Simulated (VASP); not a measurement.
# KNaCl2 (R-3m) in VASP: further runs, part 2 of 2

VASP 6.6.1. Earlier steps stand in the parts before.

### Step 3. Single point, PBEsol

This run uses another cell than the first one, of 26.72 Å³/atom, 1.020 times its volume.

INCAR reads:

```
ALGO     = Normal         # electronic algorithm
EDIFF    = 1E-6           # SCF threshold, eV
ENCUT    = 520            # plane-wave cutoff, eV
GGA      = PS             # functional
ISIF     = 2              # what is computed and relaxed
ISMEAR   = 0              # smearing method
LASPH    = T              # aspherical terms in the spheres
LCHARG   = F              # write CHGCAR
LREAL    = F              # projectors in reciprocal space
LWAVE    = F              # write WAVECAR
NBANDS   = 23             # bands
NELM     = 60             # most SCF steps
PREC     = Accurate       # precision mode
SIGMA    = 0.01           # smearing width, eV
```

KPOINTS reads:

```
k-points
0
Gamma
  6 6 6
```

POSCAR reads:

```
KNaCl2
1.0
    2.1001370914      1.2125173186      6.9955144539
   -2.1001370914      1.2125173186      6.9955144539
    0.0000000000     -2.4250346371      6.9955144539
K Na Cl
1 1 2
Direct
    0.5000000000      0.5000000000      0.5000000000
    0.0000000000      0.0000000000      0.0000000000
    0.7404700000      0.7404700000      0.7404700000
    0.2595300000      0.2595300000      0.2595300000
```

Potentials or basis: VASP PAW PBE potentials, release 64 (K_sv, Na_pv, Cl).

On the command line:

```bash
$ cat potpaw_PBE.64/K_sv/POTCAR potpaw_PBE.64/Na_pv/POTCAR potpaw_PBE.64/Cl/POTCAR > POTCAR
$ mpirun -np 1 vasp_std > vasp.out
```

OUTCAR:

```text
EDIFF = 1E-6
   ENCUT = 520
   GGA = PS
   ISIF = 2
   ISMEAR = 0
   LASPH = T
   LREAL = F
   NELM = 60
   PREC = Accurate

 ion  position               nearest neighbor table
   1  0.500  0.500  0.500-   4 3.11   4 3.11   3 3.11   3 3.11   4 3.11   3 3.11
   2  0.000  0.000  0.000-
   3  0.740  0.740  0.740-   1 3.11   1 3.11   1 3.11
   4  0.260  0.260  0.260-   1 3.11   1 3.11   1 3.11

  LATTYP: Found a trigonal (rhomboedric) cell.
 ALAT       =     7.4039176471
 COS(alpha) =     0.8390824355

  Lattice vectors:

 A1 = (   2.1001370914,   1.2125173186,   6.9955144539)
 A2 = (  -2.1001370914,   1.2125173186,   6.9955144539)
 A3 = (   0.0000000000,  -2.4250346371,   6.9955144539)

Analysis of symmetry for initial positions (statically):
=====================================================================
 Subroutine PRICEL returns:
 Original cell was already a primitive cell.

[... 162 lines left out ...]

 number of electron      29.9999994 magnetization

 Free energy of the ion-electron system (eV)
  ---------------------------------------------------
  ext. energy  EPLUGINS =         0.00000000
  ---------------------------------------------------
  free energy    TOTEN  =       -13.95139925 eV

  energy without entropy =      -13.95139925  energy(sigma->0) =      -13.95139925

 E-fermi :  -1.3167     XC(G=0):  -8.0037

 val. band max:       -1.3861750845   @ k =   0.0000   0.0000   0.0000
 cond. band min:       3.4969395447   @ k =   0.0000   0.0000   0.0000
 fundamental gap:      4.8831146293
 Fermi energy:        -1.3166993371

 k-point     1 :       0.0000    0.0000    0.0000
  band No.  band energies     occupation
      1     -28.5399      2.00000
      2     -22.0923      2.00000
      3     -22.0663      2.00000
      4     -22.0663      2.00000
      5     -13.7348      2.00000
      6     -13.7130      2.00000
[... 613 lines left out ...]
     22       9.1463      0.00000
     23       9.5216      0.00000

 [... further k-points ...]
[... 5 lines left out ...]
  --------------------------------------------------------------------------------------
  -------------------------------------------------------------------------------------
  Total       -0.3421870     -0.3421885     -0.4753152      0.0000000     -0.0000000      0.0000000
  in kB       -5.1294126     -5.1294347     -7.1250150      0.0000000     -0.0000000      0.0000000
  external PRESSURE =      -5.7946208 kB  Pullay stress =       0.0000000 kB

 VOLUME and BASIS-vectors are now :
 -----------------------------------------------------------------------------
  energy-cutoff  :      520.00
  volume of cell :      106.88
      direct lattice vectors                 reciprocal lattice vectors
     2.100137091  1.212517319  6.995514454     0.238079696  0.137455081  0.047649581
    -2.100137091  1.212517319  6.995514454    -0.238079696  0.137455081  0.047649581
     0.000000000 -2.425034637  6.995514454     0.000000000 -0.274910163  0.047649581

 POSITION                                       TOTAL-FORCE (eV/Angst)
 -----------------------------------------------------------------------------------
      0.00000      0.00000     10.49327         0.000000     -0.000000      0.000000
      0.00000      0.00000      0.00000         0.000000     -0.000000      0.000000
      0.00000      0.00000     15.53991         0.000000      0.000000      0.058290
      0.00000      0.00000      5.44664         0.000000     -0.000000     -0.058290
 -----------------------------------------------------------------------------------
    total drift:                                0.000000      0.000000     -0.000000

  FREE ENERGIE OF THE ION-ELECTRON SYSTEM (eV)
  ---------------------------------------------------
  free  energy   TOTEN  =       -13.9513992469 eV

  energy  without entropy=      -13.9513992469  energy(sigma->0) =      -13.95139925
```

OSZICAR:

```text
N       E                     dE             d eps       ncg     rms          rms(c)
DAV:   1     0.251558715921E+03    0.25156E+03   -0.13949E+04  1504   0.121E+03
DAV:   2     0.939678570344E+01   -0.24216E+03   -0.22717E+03  1632   0.326E+02
DAV:   3    -0.136521661654E+02   -0.23049E+02   -0.22880E+02  2286   0.967E+01
DAV:   4    -0.143502521654E+02   -0.69809E+00   -0.69607E+00  2205   0.154E+01
DAV:   5    -0.143708901217E+02   -0.20638E-01   -0.20636E-01  2121   0.189E+00    0.396E+00
DAV:   6    -0.139620888457E+02    0.40880E+00   -0.75804E-01  1873   0.432E+00    0.312E+00
DAV:   7    -0.139369796931E+02    0.25109E-01   -0.19205E-01  2185   0.215E+00    0.188E+00
DAV:   8    -0.139504593818E+02   -0.13480E-01   -0.29533E-02  1916   0.113E+00    0.322E-01
DAV:   9    -0.139504836013E+02   -0.24219E-04   -0.27447E-03  2316   0.292E-01    0.124E-01
DAV:  10    -0.139512835674E+02   -0.79997E-03   -0.78225E-04  1822   0.148E-01    0.477E-02
DAV:  11    -0.139513933247E+02   -0.10976E-03   -0.12332E-04  2140   0.628E-02    0.140E-02
DAV:  12    -0.139513972878E+02   -0.39630E-05   -0.98803E-06  2013   0.158E-02    0.599E-03
DAV:  13    -0.139513988751E+02   -0.15873E-05   -0.13209E-06  1643   0.573E-03    0.156E-03
DAV:  14    -0.139513992469E+02   -0.37183E-06   -0.58990E-07  1552   0.405E-03
   1 F= -.13951399E+02 E0= -.13951399E+02  d E =-.288466E-25
```

stdout:

```text
POSCAR found type information on POSCAR K NaCl
 POSCAR found :  3 types and       4 ions
 scaLAPACK will be used
 -----------------------------------------------------------------------------
|                                                                             |
|                                                                             |
|     You enforced a specific xc type in the INCAR file but a different       |
|     I HOPE YOU KNOW WHAT YOU ARE DOING!                                     |
|                                                                             |
 -----------------------------------------------------------------------------

 LDA part: xc-table for (Slater+PW92), standard interpolation
 POSCAR, INCAR and KPOINTS ok, starting setup
 FFT: planning ... GRIDC
 FFT: planning ... GRID_SOFT
 FFT: planning ... GRID
 WAVECAR not read
 entering main loop
```

Wall time 4.5 min (1 thread of Intel Xeon Platinum 8488C (Sapphire Rapids), shared host); peak memory 0.45 GiB.

Results:

| Item | Value |
| --- | --- |
| Free energy | -13.9514 eV |
| Pressure | -0.6 GPa |
| Largest force | 0.058 eV/Å |
| Band gap on the k mesh | 4.88 eV, direct |

Forces on the atoms (eV/Å):
```
K    0.000  0.000  0.000
Na   0.000  0.000  0.000
Cl   0.000  0.000  0.058
Cl   0.000  0.000 -0.058
```

Levels at points of the mesh, in eV from the valence-band top:
| k point | band 11 | band 12 | band 13 | band 14 | band 15 | band 16 | band 17 | band 18 | band 19 | band 20 |
| --- | --- | --- | --- | --- | --- | --- | --- | --- | --- | --- |
| (0.00, 0.00, 0.00) | -0.30 | -0.30 | 0.00 | 0.00 | 0.00 | 4.88 | 7.19 | 7.93 | 8.92 | 8.92 |
| (0.50, 0.00, 0.00) | -1.24 | -0.67 | -0.52 | -0.34 | -0.20 | 6.99 | 7.88 | 8.20 | 9.15 | 9.53 |
| (0.50, 0.50, 0.00) | -1.16 | -0.44 | -0.39 | -0.34 | -0.29 | 6.68 | 7.28 | 7.80 | 9.56 | 10.42 |
| (0.50, 0.50, 0.50) | -0.63 | -0.17 | -0.17 | -0.14 | -0.14 | 6.22 | 6.26 | 7.47 | 9.13 | 9.13 |

Caveat: the PAW data sets were made with another functional, which shifts forces and pressure a little. A hybrid or GW would open this gap; PBEsol tends to underestimate it.

### Step 4. Single point, PBEsol

This run uses another cell than the first one, of 27.24 Å³/atom, 1.040 times its volume.

INCAR reads:

```
SYSTEM = KNaCl2
PREC = Accurate
ENCUT = 520
EDIFF = 1E-7
ISMEAR = 0
SIGMA = 0.01
LREAL = .FALSE.
LASPH = .TRUE.
NELM = 100
ALGO = Normal
ISIF = 2
LWAVE = .FALSE.
LCHARG = .TRUE.
GGA = PS
LELF = .TRUE.
LVHAR = .TRUE.
NBANDS = 23
```

KPOINTS reads:

```
regular mesh
0
G
  6 6 6
  0 0 0
```

POSCAR reads:

```
KNaCl2
1.0
    2.1137747274      1.2203910283      7.0409411453
   -2.1137747274      1.2203910283      7.0409411453
    0.0000000000     -2.4407820566      7.0409411453
K Na Cl
1 1 2
Direct
    0.5000000000      0.5000000000      0.5000000000
    0.0000000000      0.0000000000      0.0000000000
    0.7404700000      0.7404700000      0.7404700000
    0.2595300000      0.2595300000      0.2595300000
```

On the command line:

```bash
$ cat potpaw_PBE.64/K_sv/POTCAR potpaw_PBE.64/Na_pv/POTCAR potpaw_PBE.64/Cl/POTCAR > POTCAR
$ mpirun -np 1 vasp_std > vasp.out
```

Wall time 4.7 min (1 thread of Intel Xeon Platinum 8488C (Sapphire Rapids), shared host); peak memory 0.42 GiB.

The run converged. Its results:

```yaml
Free_energy: -13.9421 eV
Pressure: -0.9 GPa
Largest_force: 0.065 eV/Å
Band_gap_on_the_k_mesh: 4.82 eV, direct
```

Forces on the atoms (eV/Å):
```
K    0.000  0.000  0.000
Na   0.000  0.000  0.000
Cl   0.000  0.000  0.065
Cl   0.000  0.000 -0.065
```

Stress tensor (GPa, compression positive):
```
-0.86  0.00  0.00
 0.00 -0.86  0.00
 0.00  0.00 -1.08
```

Levels at points of the mesh, in eV from the valence-band top:
```
           k point  band 11  band 12  band 13  band 14  band 15  band 16  band 17  band 18  band 19  band 20
(0.00, 0.00, 0.00)    -0.29    -0.29     0.00     0.00     0.00     4.82     7.15     7.89     8.91     8.91
(0.50, 0.00, 0.00)    -1.20    -0.65    -0.50    -0.34    -0.19     6.99     7.82     8.12     9.08     9.48
(0.50, 0.50, 0.00)    -1.12    -0.42    -0.37    -0.32    -0.27     6.69     7.23     7.73     9.46    10.31
(0.50, 0.50, 0.50)    -0.61    -0.16    -0.16    -0.13    -0.13     6.15     6.18     7.46     9.11     9.11
```

Caveat: the PAW data sets were made with another functional, which shifts forces and pressure a little. A k mesh can miss the band edges.

### Step 5. Single point, PBEsol

This run uses another cell than the first one, of 27.77 Å³/atom, 1.060 times its volume.

INCAR reads:

```
PREC = Accurate ; ENCUT = 520
EDIFF = 1E-6 ; ISMEAR = 0
SIGMA = 0.01 ; LREAL = F
LASPH = T ; NELM = 60
ALGO = Normal ; ISIF = 2
LWAVE = F ; LCHARG = T
GGA = PS ; LELF = T
LVHAR = T ; NBANDS = 23
```

KPOINTS reads:

```
regular mesh
0
Gamma
  6 6 6
```

POSCAR reads:

```
KNaCl2
1.0
    2.1272386237      1.2281644291      7.0857891133
   -2.1272386237      1.2281644291      7.0857891133
    0.0000000000     -2.4563288582      7.0857891133
K Na Cl
1 1 2
Direct
    0.5000000000      0.5000000000      0.5000000000
    0.0000000000      0.0000000000      0.0000000000
    0.7404700000      0.7404700000      0.7404700000
    0.2595300000      0.2595300000      0.2595300000
```

On the command line:

```bash
$ cat potpaw_PBE.64/K_sv/POTCAR potpaw_PBE.64/Na_pv/POTCAR potpaw_PBE.64/Cl/POTCAR > POTCAR
$ mpirun -np 1 vasp_std > vasp.out
```

Run time: 3.8 min. Hardware: 1 thread of Intel Xeon Platinum 8488C (Sapphire Rapids), shared host; peak memory 0.45 GiB.

The run converged. Its results:

* Free energy: -13.9283 eV
* Pressure: -1.2 GPa
* Largest force: 0.072 eV/Å
* Band gap on the k mesh: 4.76 eV, direct

Forces on the atoms (eV/Å):
```
K    0.000  0.000  0.000
Na   0.000  0.000  0.000
Cl   0.000  0.000  0.072
Cl   0.000  0.000 -0.072
```

Stress tensor (GPa, compression positive):
```
-1.17  0.00  0.00
 0.00 -1.17  0.00
 0.00  0.00 -1.41
```

Levels at points of the mesh, in eV from the valence-band top:
| k point | band 11 | band 12 | band 13 | band 14 | band 15 | band 16 | band 17 | band 18 | band 19 | band 20 |
| --- | --- | --- | --- | --- | --- | --- | --- | --- | --- | --- |
| (0.00, 0.00, 0.00) | -0.27 | -0.27 | 0.00 | 0.00 | 0.00 | 4.76 | 7.11 | 7.86 | 8.89 | 8.89 |
| (0.50, 0.00, 0.00) | -1.16 | -0.62 | -0.48 | -0.33 | -0.19 | 6.99 | 7.75 | 8.04 | 9.01 | 9.43 |
| (0.50, 0.50, 0.00) | -1.09 | -0.41 | -0.36 | -0.31 | -0.26 | 6.71 | 7.19 | 7.66 | 9.37 | 10.19 |
| (0.50, 0.50, 0.50) | -0.59 | -0.16 | -0.16 | -0.12 | -0.12 | 6.07 | 6.10 | 7.45 | 9.08 | 9.08 |

Caveat: the PAW data sets were made with another functional, which shifts forces and pressure a little. As with any semilocal functional, this PBEsol gap is likely too small.

### Step 6. Overview

| cell | gap on the mesh (eV) | pressure (GPa) | largest force (eV/Å) |
| --- | --- | --- | --- |
| a = 7.355 Å, angles 33.0°, 4 atoms | 4.95 | -0.2 | 0.05 |
| a = 7.404 Å, angles 33.0°, 4 atoms | 4.88 | -0.6 | 0.06 |
| a = 7.452 Å, angles 33.0°, 4 atoms | 4.82 | -0.9 | 0.07 |
| a = 7.499 Å, angles 33.0°, 4 atoms | 4.76 | -1.2 | 0.07 |

Alike in all rows: task single point; level PBEsol; potentials or basis VASP PAW PBE potentials, release 64 (K_sv, Na_pv, Cl); no spin polarisation; k mesh 6 × 6 × 6; cutoff (eV) 520; smearing gaussian 0.01 eV.

Caveats: the PAW data sets were made with another functional, which shifts forces and pressure a little.

Total energies depend on the potentials used, so only differences within one code and one set of settings carry meaning.
